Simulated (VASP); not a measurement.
# YRh2 (Fd-3m) in VASP: further runs

One crystal, YRh2, is run at these levels: PBEsol; tasks: single point.

Everything below comes from runs of VASP 6.6.1. Logs are shortened: lines on timing, memory, paths and dates and some standing lists are left out, and cuts for length are marked.

### 1 The structure

Symmetry: Fd-3m, No. 227, cubic system. The conventional cell has a = 7.103 Å, b = 7.103 Å, c = 7.103 Å, α = 90.00°, β = 90.00°, γ = 90.00°. Y (site symmetry -43m) has 12 Rh at 2.94 Å and 4 Y at 3.08 Å as nearest neighbours. Rh (site symmetry -3m) is surrounded by 6 Rh at 2.51 Å.

### 2 Single point, PBEsol

File INCAR:

```
SYSTEM = YRh2
  PREC = Accurate
  ENCUT = 520
  EDIFF = 1E-6
  ISMEAR = 0
  SIGMA = 0.05
  LREAL = .FALSE.
  LASPH = .TRUE.
  NELM = 80
  ALGO = Fast
  ISIF = 2
  LWAVE = .FALSE.
  LCHARG = .TRUE.
  GGA = PS
  LELF = .TRUE.
  LVHAR = .TRUE.
  NBANDS = 50
```

File KPOINTS:

```
Automatic mesh
0
G
  8 8 8
  0 0 0
```

File POSCAR:

```
YRh2
1.0
    0.0000000000      3.5513086212      3.5513086212
    3.5513086212      0.0000000000      3.5513086212
    3.5513086212      3.5513086212      0.0000000000
Y Rh
2 4
Direct
    0.0000000000      0.0000000000      0.0000000000
    0.2500000000      0.2500000000      0.2500000000
    0.6250000000      0.6250000000      0.6250000000
    0.1250000000      0.6250000000      0.6250000000
    0.6250000000      0.6250000000      0.1250000000
    0.6250000000      0.1250000000      0.6250000000
```

Potentials or basis: VASP PAW PBE potentials, release 64 (Y_sv, Rh_pv).

The run is started by

```
$ cat potpaw_PBE.64/Y_sv/POTCAR potpaw_PBE.64/Rh_pv/POTCAR > POTCAR
$ mpirun -np 1 vasp_std > vasp.out
```

OUTCAR:

```text
SYSTEM = YRh2
   PREC = Accurate
   ENCUT = 520
   EDIFF = 1E-6
   ISMEAR = 0
   LREAL = .FALSE.
   LASPH = .TRUE.
   NELM = 80
   ISIF = 2
   GGA = PS

 ion  position               nearest neighbor table
   1  0.000  0.000  0.000-   3 2.94   5 2.94   6 2.94   3 2.94   4 2.94   5 2.94   3 2.94   4 2.94
                             6 2.94   4 2.94   5 2.94   6 2.94   2 3.08   2 3.08   2 3.08   2 3.08
   2  0.250  0.250  0.250-   4 2.94   5 2.94   6 2.94   3 2.94   4 2.94   6 2.94   3 2.94   4 2.94
                             5 2.94   3 2.94   5 2.94   6 2.94   1 3.08   1 3.08   1 3.08   1 3.08
   3  0.625  0.625  0.625-   4 2.51   5 2.51   6 2.51   5 2.51   6 2.51   4 2.51   1 2.94   2 2.94
                             1 2.94   2 2.94   1 2.94   2 2.94
   4  0.125  0.625  0.625-   3 2.51   5 2.51   6 2.51   3 2.51   5 2.51   6 2.51   2 2.94   1 2.94
                             1 2.94   2 2.94   2 2.94   1 2.94
   5  0.625  0.625  0.125-   3 2.51   3 2.51   4 2.51   6 2.51   6 2.51   4 2.51   1 2.94   2 2.94
                             1 2.94   2 2.94   1 2.94   2 2.94
   6  0.625  0.125  0.625-   3 2.51   5 2.51   3 2.51   4 2.51   5 2.51   4 2.51   2 2.94   1 2.94
                             2 2.94   2 2.94   1 2.94   1 2.94

  LATTYP: Found a face centered cubic cell.
 ALAT       =     7.1026172424

  Lattice vectors:

 A1 = (   0.0000000000,   3.5513086212,   3.5513086212)
 A2 = (   3.5513086212,   0.0000000000,   3.5513086212)
 A3 = (   3.5513086212,   3.5513086212,   0.0000000000)

Analysis of symmetry for initial positions (statically):
=====================================================================
 Subroutine PRICEL returns:
 Original cell was already a primitive cell.

 Routine SETGRP: Setting up the symmetry group for a
 face centered cubic supercell.

 Subroutine GETGRP returns: Found 48 space group operations
 (whereof 24 operations were pure point group operations)
 out of a pool of 48 trial point group operations.

The static configuration has the point symmetry T_d .
 The point group associated with its full space group is O_h .

Analysis of symmetry for dynamics (positions and initial velocities):
=====================================================================
 Subroutine PRICEL returns:
 Original cell was already a primitive cell.

 Routine SETGRP: Setting up the symmetry group for a
 face centered cubic supercell.

 Subroutine GETGRP returns: Found 48 space group operations
 (whereof 24 operations were pure point group operations)
 out of a pool of 48 trial point group operations.

The dynamic configuration has the point symmetry T_d .
 The point group associated with its full space group is O_h .

 Subroutine INISYM returns: Found 48 space group operations
 (whereof 24 operations are pure point group operations),
 and found     1 'primitive' translations

----------------------------------------------------------------------------------------

                                     Primitive cell

  volume of cell :      89.5767

  direct lattice vectors                    reciprocal lattice vectors
     0.000000000  3.551308621  3.551308621    -0.140793170  0.140793170  0.140793170
     3.551308621  0.000000000  3.551308621     0.140793170 -0.140793170  0.140793170
     3.551308621  3.551308621  0.000000000     0.140793170  0.140793170 -0.140793170

  length of vectors
     5.022308816  5.022308816  5.022308816     0.243860925  0.243860925  0.243860925

  position of ions in fractional coordinates (direct lattice)
     0.000000000  0.000000000  0.000000000
     0.250000000  0.250000000  0.250000000
     0.625000000  0.625000000  0.625000000
     0.125000000  0.625000000  0.625000000
     0.625000000  0.625000000  0.125000000
     0.625000000  0.125000000  0.625000000

  ion indices of the primitive-cell ions
   primitive index   ion index
                 1           1
                 2           2
                 3           3
                 4           4
                 5           5
                 6           6

----------------------------------------------------------------------------------------

 KPOINTS: Automatic mesh

Automatic generation of k-mesh.
 Grid dimensions read from file:
 generate k-points for:    8    8    8

 Generating k-lattice:

  Cartesian coordinates                     Fractional coordinates (reciprocal lattice)
    -0.017599146  0.017599146  0.017599146     0.125000000  0.000000000  0.000000000
     0.017599146 -0.017599146  0.017599146     0.000000000  0.125000000  0.000000000
     0.017599146  0.017599146 -0.017599146     0.000000000  0.000000000  0.125000000

  Length of vectors
     0.030482616  0.030482616  0.030482616

  Shift w.r.t. Gamma in fractional coordinates (k-lattice)
     0.000000000  0.000000000  0.000000000

 Subroutine IBZKPT returns following result:
 ===========================================

 Found     29 irreducible k-points:

 Following reciprocal coordinates:
            Coordinates               Weight
  0.000000  0.000000  0.000000      1.000000
  0.125000  0.000000  0.000000      8.000000
  0.250000  0.000000  0.000000      8.000000
  0.375000  0.000000  0.000000      8.000000
  0.500000  0.000000  0.000000      4.000000
  0.125000  0.125000  0.000000      6.000000
[... 16 lines left out ...]
  0.500000  0.250000  0.125000     48.000000
 -0.375000  0.250000  0.125000     24.000000
 [... further k-points ...]
   k-points           NKPTS =     29   k-points in BZ     NKDIM =     29   number of bands    NBANDS=     50
   number of dos      NEDOS =    301   number of ions     NIONS =      6
   total plane-waves  NPLWV =  64000
   dimension x,y,z NGX =    40 NGY =   40 NGZ =   40
   dimension x,y,z NGXF=    80 NGYF=   80 NGZF=   80
   ions per type =               2   4
   NGX,Y,Z   is equivalent  to a cutoff of  13.24, 13.24, 13.24 a.u.
   NGXF,Y,Z  is equivalent  to a cutoff of  26.48, 26.48, 26.48 a.u.
 SYSTEM =  YRh2
   PREC   = accura    normal or accurate (medium, high low for compatibility)
   ISTART =      0    job   : 0-new  1-cont  2-samecut
   ICHARG =      2    charge: 1-file 2-atom 10-const
   ISPIN  =      1    spin polarized calculation?
   LNONCOLLINEAR =      F non collinear calculations
   LSORBIT =      F    spin-orbit coupling
   LASPH  =      T    aspherical Exc in radial PAW
   ENCUT  =  520.0 eV  38.22 Ry    6.18 a.u.   9.34  9.34  9.34*2*pi/ulx,y,z
   NELM   =     80;   NELMIN=  2; NELMDL= -5     # of ELM steps
   EDIFF  = 0.1E-05   stopping-criterion for ELM
   LREAL  =      F    real-space projection
   EDIFFG = 0.1E-04   stopping-criterion for IOM
   NSW    =      0    number of steps for IOM
   IBRION =     -1    ionic relax: 0-MD 1-quasi-New 2-CG
   NFREE  =      0    steps in history (QN), initial steepest desc. (CG)
   ISIF   =      2    stress and relaxation
   ISYM   =      2    0-nonsym 1-usesym 2-fastsym
   POTIM  = 0.5000    time-step for ionic-motion
   TEBEG  =    0.0;   TEEND  =   0.0 temperature during run
   PSTRESS=    0.0 pullay stress
   NELECT =      82.0000    total number of electrons
   NUPDOWN=      -1.0000    fix difference up-down
   EMIN   =  10.00;   EMAX   =-10.00  energy-range for DOS
   EFERMI =   0.00;   METHOD = LEGACY
   ISMEAR =     0;   SIGMA  =   0.05  broadening in eV -4-tet -1-fermi 0-gaus
   EFERMI_NEDOS =   21; number of points for ismear=-14 and -15
   IALGO  =     68    algorithm
   IMIX   =      4    mixing-type and parameters
     AMIX     =   0.40;   BMIX     =  1.00
     AMIX_MAG =   1.60;   BMIX_MAG =  1.00
  volume/ion in A,a.u.               =      14.93       100.75
  Fermi-wavevector in a.u.,A,eV,Ry     =   1.589575  3.003861 34.378505  2.526749
  Thomas-Fermi vector in A             =   2.688403
   LORBIT       =      0    0 simple, 1 ext, 2 COOP (PROOUT), +10 PAW based schemes
   GGA     = PS    functional components
   LHFCALC =     F    Hartree Fock is set to
   AEXX    =    0.0000 exact exchange contribution
   IVDW    =     0    specifies the selected vdW correction
   LEPSILON=     F    determine dielectric tensor
   LRPA    =     F    only Hartree local field effects (RPA)
 non-spin polarized calculation
 RMM-DIIS sequential band-by-band and
 Gauss-broadening in eV      SIGMA  =   0.05
  energy-cutoff  :      520.00
  volume of cell :       89.58
 maximum number of plane-waves:      2450
 NGX is ok and might be reduce to    40
   NGX = 19   NGY = 19   NGZ = 19

 number of electron      81.9999991 magnetization

 Free energy of the ion-electron system (eV)
  ---------------------------------------------------
  ext. energy  EPLUGINS =         0.00000000
  ---------------------------------------------------
  free energy    TOTEN  =       -49.34430489 eV

  energy without entropy =      -49.34283379  energy(sigma->0) =      -49.34356934

 E-fermi :  10.0771     XC(G=0): -13.4493

 val. band max:       10.0728268430   @ k =   0.2500   0.2500   0.0000
 cond. band min:      10.1507934449   @ k =   0.2500   0.1250   0.0000
 fundamental gap:      0.0779666020
 Fermi energy:        10.0770969613

 k-point     1 :       0.0000    0.0000    0.0000
  band No.  band energies     occupation
      1     -37.2596      2.00000
      2     -36.6274      2.00000
      3     -36.6274      2.00000
      4     -36.6274      2.00000
      5     -36.4201      2.00000
      6     -36.4201      2.00000
[... 42 lines left out ...]
     49      12.9679      0.00000
     50      12.9679      0.00000

 k-point     2 :       0.1250    0.0000    0.0000
  band No.  band energies     occupation
      1     -37.2310      2.00000
      2     -36.6213      2.00000
      3     -36.6142      2.00000
      4     -36.6142      2.00000
      5     -36.4134      2.00000
      6     -36.4134      2.00000
[... 42 lines left out ...]
     49      12.8826      0.00000
     50      13.9328      0.00000

 k-point     3 :       0.2500    0.0000    0.0000
  band No.  band energies     occupation
      1     -37.1568      2.00000
      2     -36.5978      2.00000
      3     -36.5831      2.00000
      4     -36.5831      2.00000
      5     -36.3881      2.00000
      6     -36.3881      2.00000
[... 1102 lines left out ...]
     49      13.2707      0.00000
     50      14.8763      0.00000

 k-point    24 :      -0.3750    0.2500    0.1250
  band No.  band energies     occupation
      1     -36.9590      2.00000
      2     -36.6168      2.00000
      3     -36.4855      2.00000
      4     -36.4719      2.00000
      5     -36.3923      2.00000
      6     -36.2806      2.00000
[... 42 lines left out ...]
     49      13.5393      0.00000
     50      14.0982      0.00000

 [... further k-points ...]
[... 5 lines left out ...]
  --------------------------------------------------------------------------------------
  -------------------------------------------------------------------------------------
  Total       18.6721134     18.6721134     18.6721134      0.0000000      0.0000000     -0.0000000
  in kB      333.9710448    333.9710448    333.9710448      0.0000000      0.0000000     -0.0000000
  external PRESSURE =     333.9710448 kB  Pullay stress =       0.0000000 kB

 VOLUME and BASIS-vectors are now :
 -----------------------------------------------------------------------------
  energy-cutoff  :      520.00
  volume of cell :       89.58
      direct lattice vectors                 reciprocal lattice vectors
     0.000000000  3.551308621  3.551308621    -0.140793170  0.140793170  0.140793170
     3.551308621  0.000000000  3.551308621     0.140793170 -0.140793170  0.140793170
     3.551308621  3.551308621  0.000000000     0.140793170  0.140793170 -0.140793170

 POSITION                                       TOTAL-FORCE (eV/Angst)
 -----------------------------------------------------------------------------------
      0.00000      0.00000      0.00000        -0.000000     -0.000000     -0.000000
      1.77565      1.77565      1.77565         0.000000      0.000000      0.000000
      4.43914      4.43914      4.43914        -0.000000     -0.000000     -0.000000
      4.43914      2.66348      2.66348        -0.000000     -0.000000     -0.000000
      2.66348      2.66348      4.43914        -0.000000     -0.000000     -0.000000
      2.66348      4.43914      2.66348        -0.000000     -0.000000     -0.000000
 -----------------------------------------------------------------------------------
    total drift:                                0.000000      0.000000      0.000000

  FREE ENERGIE OF THE ION-ELECTRON SYSTEM (eV)
  ---------------------------------------------------
  free  energy   TOTEN  =       -49.3443048856 eV

  energy  without entropy=      -49.3428337909  energy(sigma->0) =      -49.34356934
```

Run time: 1.7 min. Hardware: 1 thread of Intel Xeon 6975P-C (Granite Rapids), shared host; peak memory 0.31 GiB.

Results:

| Property | Result |
| --- | --- |
| Free energy | -49.3443 eV |
| Pressure | 33.4 GPa |
| Band gap on the k mesh | none (metal or under the smearing width) |

Levels at points of the mesh, in eV from the Fermi level:
```tsv
k point	band 38	band 39	band 40	band 41	band 42	band 43	band 44	band 45
(0.00, 0.00, 0.00)	-0.87	-0.83	-0.83	0.53	0.53	0.53	1.92	1.92
(0.50, 0.00, 0.00)	-1.02	-1.02	-0.49	-0.49	1.09	1.09	1.92	1.98
(0.50, 0.50, 0.00)	-2.00	-0.82	-0.82	-0.75	-0.75	0.75	0.75	2.55
```

Caveat: the pressure on the cell as given is tens of GPa; the PAW data sets were made with another functional, which shifts forces and pressure a little.

(Part 1 of 2 ends here.)
